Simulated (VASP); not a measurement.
# HfS2: lattice, stiffness and zone-centre modes, part 2 of 2

What lattice, stiffness and vibrations does HfS2 have at one level of theory? The starting structure is a computed structure from the Materials Project. All runs use PBEsol.

VASP 6.6.1.

So far. Step 3 (Elastic constants): The elastic tensor has C11 = 141.7, C12 = 25.9, C44 = 6.2 GPa, among others; its Hill averages are a bulk modulus of 28.1 and a shear modulus of 21.9 GPa. Step 4 (Modes of the relaxed cell): The zone-centre modes at 22.045 Å³ an atom are A1g 325.4, A2u 307.0, Eg 259.0, Eu 153.0 cm⁻¹.

## Step 5: Modes at 0.97 of that volume

Level of this step: PBEsol; plane waves and PAW (Hf_pv, S) (VASP).

Shape and positions were first relaxed at this volume, in a run that isn't shown.

Input file INCAR:

```
SYSTEM = HfS2
PREC = Accurate
ENCUT = 500
EDIFF = 1E-08
NELM = 100
ISMEAR = 0
SIGMA = 0.03
LREAL = .FALSE.
ALGO = Normal
GGA = PS
NBANDS = 17
LASPH = .TRUE.
LORBIT = 11
LWAVE = .FALSE.
LCHARG = .FALSE.
KPAR = 4
IBRION = 8
LEPSILON = .TRUE.
LPEAD = .TRUE.
ISIF = 2
```

Input file POSCAR:

```
HfS2
1.0
    3.5760426685      0.0000000000      0.0000000000
   -1.7880213343      3.0969437958      0.0000000000
    0.0000000000      0.0000000000      5.7923856365
Hf S
1 2
Direct
    0.0000000000      0.0000000000      0.0000000000
    0.3333333333      0.6666666667      0.2503942372
    0.6666666667      0.3333333333      0.7496057628
```

Input file KPOINTS:

```
Automatic mesh
0
Gamma
14 14 8
0 0 0
```

Potentials, in the order of the species: Hf_pv and S (PBE family, release 64).

On the command line:

```
$ mpirun -np 4 vasp_std
```

What it wrote:

```text
[... set-up lines as in an earlier step ...]
 entering main loop
       N       E                     dE             d eps       ncg     rms          rms(c)
DAV:   1     0.889009877800E+02    0.88901E+02   -0.10788E+04  5712   0.112E+03
DAV:   2    -0.206049929383E+02   -0.10951E+03   -0.10650E+03  7598   0.240E+02
DAV:   3    -0.255931168711E+02   -0.49881E+01   -0.49730E+01  7599   0.452E+01
DAV:   4    -0.256508292974E+02   -0.57712E-01   -0.57680E-01  7933   0.565E+00
[...]
DAV:  13    -0.240623064308E+02   -0.14074E-05   -0.60142E-06  7802   0.152E-02    0.376E-03
DAV:  14    -0.240623064923E+02   -0.61459E-07   -0.25518E-07  7563   0.304E-03    0.392E-03
DAV:  15    -0.240623064927E+02   -0.45998E-09   -0.63865E-08  7723   0.155E-03
   1 F= -.24062306E+02 E0= -.24062306E+02  d E =-.504361E-14
 Linear response reoptimize wavefunctions to high precision
DAV:   1    -0.240623065092E+02   -0.16439E-07   -0.12254E-08  7136   0.626E-04
DAV:   2    -0.240623065092E+02    0.65938E-11   -0.21531E-10  4629   0.936E-05
 Linear response to external field (no local field effect), progress :
[...]
RMM:  14    -0.104398405970E+00    0.81073E-08    0.21610E-08 60086   0.213E-04    0.168E-06
 first order change of Fermi-energy  -0.36489E-02
 force on displaced ion       2 direction 1 :  -5.041   0.000   0.000
 Born effective charge ion    2 direction 1 :  -3.394   0.000  -0.000
 Linear response progress:
  Degree of freedom:   4/  4
       N       E                     dE             d eps       ncg     rms          rms(c)
RMM:   1    -0.125065754122E+00   -0.12507E+00    0.29882E-02 13888   0.191E+00
RMM:   2    -0.124440405992E+00    0.62535E-03   -0.27508E-03  9399   0.329E-01    0.615E-01
RMM:   3    -0.124609312361E+00   -0.16891E-03   -0.50113E-04  9705   0.101E-01    0.330E-01
RMM:   4    -0.124880794865E+00   -0.27148E-03   -0.12686E-04 10156   0.486E-02    0.747E-02
[...]
RMM:  15    -0.124866795653E+00    0.37699E-08    0.22364E-07 11834   0.232E-04    0.248E-07
RMM:  16    -0.124866794810E+00    0.84346E-09    0.15554E-07 11454   0.232E-04    0.183E-07
RMM:  17    -0.124866794810E+00   -0.10677E-12    0.16015E-07 11415   0.231E-04    0.744E-08
 first order change of Fermi-energy  -0.57900E+00
 force on displaced ion       2 direction 3 :   0.000  -0.000 -10.540
 Born effective charge ion    2 direction 3 :   0.000  -0.000  -0.997
 Born effective charges drift removed
 Linear response finished
```

Run time: 19 min. Hardware: 4 MPI ranks of AMD EPYC 7R43, shared host; peak memory 7.2 GiB; 76 min of CPU time.

Parts of OUTCAR (step 5):

```text
  Total        0.2377805      0.2377805      0.2567322     -0.0000000      0.0000000     -0.0000000
  in kB        5.9387269      5.9387269      6.4120589     -0.0000000      0.0000000     -0.0000000
  external PRESSURE =       6.0965043 kB  Pullay stress =       0.0000000 kB

 POSITION                                       TOTAL-FORCE (eV/Angst)
 -----------------------------------------------------------------------------------
      0.00000      0.00000      0.00000         0.000000      0.000000      0.000000
     -0.00000      2.06463      1.45038        -0.000000      0.000000      0.000595
      1.78802      1.03231      4.34201         0.000000     -0.000000     -0.000595
 -----------------------------------------------------------------------------------
    total drift:                                0.000000     -0.000000      0.000000

 MACROSCOPIC STATIC DIELECTRIC TENSOR (including local field effects in DFT)
 ------------------------------------------------------
          11.170388    -0.000000    -0.000000
          -0.000000    11.170388     0.000000
          -0.000000     0.000000     5.956833
 ------------------------------------------------------

 MACROSCOPIC STATIC DIELECTRIC TENSOR IONIC CONTRIBUTION
 ------------------------------------------------------
          31.078041    -0.000000    -0.000000
          -0.000000    31.078041    -0.000000
          -0.000000    -0.000000     0.677565
 ------------------------------------------------------

[... 1 part as in an earlier step ...]

[... 1 further part left out ...]
```

The zone-centre modes at 21.383 Å³ an atom are A1g 329.8, A2u 308.5, Eg 260.4, Eu 155.1 cm⁻¹.

## Step 6: Modes at 1.03 of that volume

Shape and positions were first relaxed at this volume, in a run that isn't shown.

INCAR is that of step 5.

Input file POSCAR:

```
HfS2
1.0
    3.5948763858      0.0000000000      0.0000000000
   -1.7974381929      3.1132542735      0.0000000000
    0.0000000000      0.0000000000      6.0863990065
Hf S
1 2
Direct
    0.0000000000      0.0000000000      0.0000000000
    0.3333333333      0.6666666667      0.2374264317
    0.6666666667      0.3333333333      0.7625735683
```

KPOINTS is that of step 5.

On the command line:

```
$ mpirun -np 4 vasp_std
```

What it wrote:

```text
[... set-up lines as in an earlier step ...]
 entering main loop
       N       E                     dE             d eps       ncg     rms          rms(c)
DAV:   1     0.902492495561E+02    0.90249E+02   -0.10755E+04  5736   0.111E+03
DAV:   2    -0.203463517251E+02   -0.11060E+03   -0.10764E+03  7543   0.238E+02
DAV:   3    -0.256323479044E+02   -0.52860E+01   -0.52704E+01  7549   0.461E+01
DAV:   4    -0.256986771894E+02   -0.66329E-01   -0.66291E-01  8002   0.593E+00
[...]
DAV:  15    -0.240645132443E+02   -0.53045E-07   -0.14538E-07  7704   0.214E-03    0.205E-03
DAV:  16    -0.240645132586E+02   -0.14371E-07   -0.14745E-08  5785   0.713E-04    0.139E-03
DAV:  17    -0.240645132550E+02    0.36364E-08   -0.14321E-09  3932   0.256E-04
   1 F= -.24064513E+02 E0= -.24064513E+02  d E =-.314184E-31
 Linear response reoptimize wavefunctions to high precision
DAV:   1    -0.240645132526E+02    0.23570E-08   -0.45556E-10  5556   0.133E-04
DAV:   2    -0.240645132527E+02   -0.41382E-10   -0.56359E-11  3436   0.540E-05
 Linear response to external field (no local field effect), progress :
[...]
RMM:  14    -0.104656662240E+00    0.87552E-08    0.61899E-08 57586   0.207E-04    0.177E-06
 first order change of Fermi-energy  -0.10789E+00
 force on displaced ion       2 direction 1 :  -4.919   0.000   0.000
 Born effective charge ion    2 direction 1 :  -3.398   0.000  -0.000
 Linear response progress:
  Degree of freedom:   4/  4
       N       E                     dE             d eps       ncg     rms          rms(c)
RMM:   1    -0.126533234735E+00   -0.12653E+00    0.23754E-02 13973   0.190E+00
RMM:   2    -0.125536370922E+00    0.99686E-03   -0.26819E-03  9424   0.322E-01    0.601E-01
RMM:   3    -0.125677683838E+00   -0.14131E-03   -0.48619E-04  9727   0.100E-01    0.322E-01
RMM:   4    -0.125934592269E+00   -0.25691E-03   -0.13242E-04 10210   0.487E-02    0.712E-02
[...]
RMM:  16    -0.125911441796E+00    0.15226E-09   -0.51715E-07 10125   0.224E-04    0.276E-07
RMM:  17    -0.125911442023E+00   -0.22748E-09   -0.51547E-07 10029   0.224E-04    0.105E-07
RMM:  18    -0.125911441897E+00    0.12614E-09   -0.47896E-07 10047   0.224E-04    0.586E-08
 first order change of Fermi-energy   0.11152E+02
 force on displaced ion       2 direction 3 :   0.000  -0.000 -10.213
 Born effective charge ion    2 direction 3 :   0.000  -0.000  -0.871
 Born effective charges drift removed
 Linear response finished
```

Run time: 21 min. Hardware: 4 MPI ranks; peak memory 7.6 GiB.

OUTCAR, selected parts (step 6):

```text
  Total       -0.1714854     -0.1714854     -0.1481445      0.0000000      0.0000000      0.0000000
  in kB       -4.0334699     -4.0334699     -3.4844722      0.0000000      0.0000000      0.0000000
  external PRESSURE =      -3.8504707 kB  Pullay stress =       0.0000000 kB

 POSITION                                       TOTAL-FORCE (eV/Angst)
 -----------------------------------------------------------------------------------
      0.00000      0.00000      0.00000        -0.000000      0.000000      0.000000
     -0.00000      2.07550      1.44507         0.000000     -0.000000      0.000224
      1.79744      1.03775      4.64133        -0.000000      0.000000     -0.000224
 -----------------------------------------------------------------------------------
    total drift:                               -0.000000     -0.000000      0.000000

 MACROSCOPIC STATIC DIELECTRIC TENSOR (including local field effects in DFT)
 ------------------------------------------------------
          10.403704    -0.000000     0.000000
           0.000000    10.403704    -0.000000
           0.000000     0.000000     4.817119
 ------------------------------------------------------

 MACROSCOPIC STATIC DIELECTRIC TENSOR IONIC CONTRIBUTION
 ------------------------------------------------------
          30.815804    -0.000000     0.000000
          -0.000000    30.815804     0.000000
           0.000000     0.000000     0.493245
 ------------------------------------------------------

[... 1 part as in an earlier step ...]

[... 1 further part left out ...]
```

The zone-centre modes at 22.706 Å³ an atom are A1g 322.7, A2u 306.5, Eg 258.0, Eu 151.5 cm⁻¹.

## Step 7: The runs compared

| run | volume (Å³/atom) | A1g | A2u | Eg | Eu | core minutes |
| --- | --- | --- | --- | --- | --- | --- |
| relaxation | 22.045 | - | - | - | - | 1.28 |
| elastic constants | 22.045 | - | - | - | - | 79.9 |
| modes of the relaxed cell | 22.045 | 325.4 | 307.0 | 259.0 | 153.0 | 120.0 |
| modes at 0.97 of that volume | 21.383 | 329.8 | 308.5 | 260.4 | 155.1 | 75.9 |
| modes at 1.03 of that volume | 22.706 | 322.7 | 306.5 | 258.0 | 151.5 | 85.8 |

Modes are in cm⁻¹, degenerate ones as one, matched by symmetry and order. A number in brackets counts the listed modes of one symmetry from the lowest. The symmetry labels come from an automatic analysis and can be wrong where levels nearly coincide. Core minutes are wall time times ranks of the run shown, on a shared host.

## Step 8: Results

| Item | Value |
| --- | --- |
| relaxed volume | 22.04 Å³/atom |
| bulk modulus from two volumes | 17.3 GPa |
| Hill shear modulus | 21.9 GPa |
| mode A1g | 325.4 cm⁻¹ |
| mode A2u | 307.0 cm⁻¹ |
| mode Eg | 259.0 cm⁻¹ |
| mode Eu | 153.0 cm⁻¹ |
| Grüneisen parameter of A1g | 0.36 |
| Grüneisen parameter of A2u | 0.11 |
| Grüneisen parameter of Eg | 0.16 |
| Grüneisen parameter of Eu | 0.39 |

**Reading.** At the PBEsol level HfS2 relaxes to 22.04 Å³ an atom. The bulk modulus is 17.3 GPa from the pressures at two volumes and 28.1 GPa as the Hill average of the elastic tensor; in a crystal this anisotropic the average lies above the modulus under even pressure, since it is the mean of an upper and a lower bound. The mode Grüneisen parameters, from the cells at 0.97 and 1.03 of the volume, run from 0.11 (A2u) to 0.39 (Eu). The bonds form layers, and no dispersion term is on, so the spacing, the stiffness across it and any mode in which layers move against each other are unreliable. The dielectric constants and Born charges in the logs aren't compared here; at a small gap they can be far off, and in a run without a gap they mean nothing. The frequencies are harmonic, and the splitting of polar modes by their long-range field is left out. All values are for a static lattice. Further runs on this material are not shown.

[Lines on the potential files, build, host, timing and source positions are cut from VASP's logs without a mark.]

[Logs are printed without paths, hosts, clocks, repeated set-up lines and the standing remarks that a program may print on its own settings, such as how far it seeks lower states.]

[Hosts, paths, dates, database ids (printed as entryN), source tags and the programs' standing remarks are cut or masked in the printed files.]
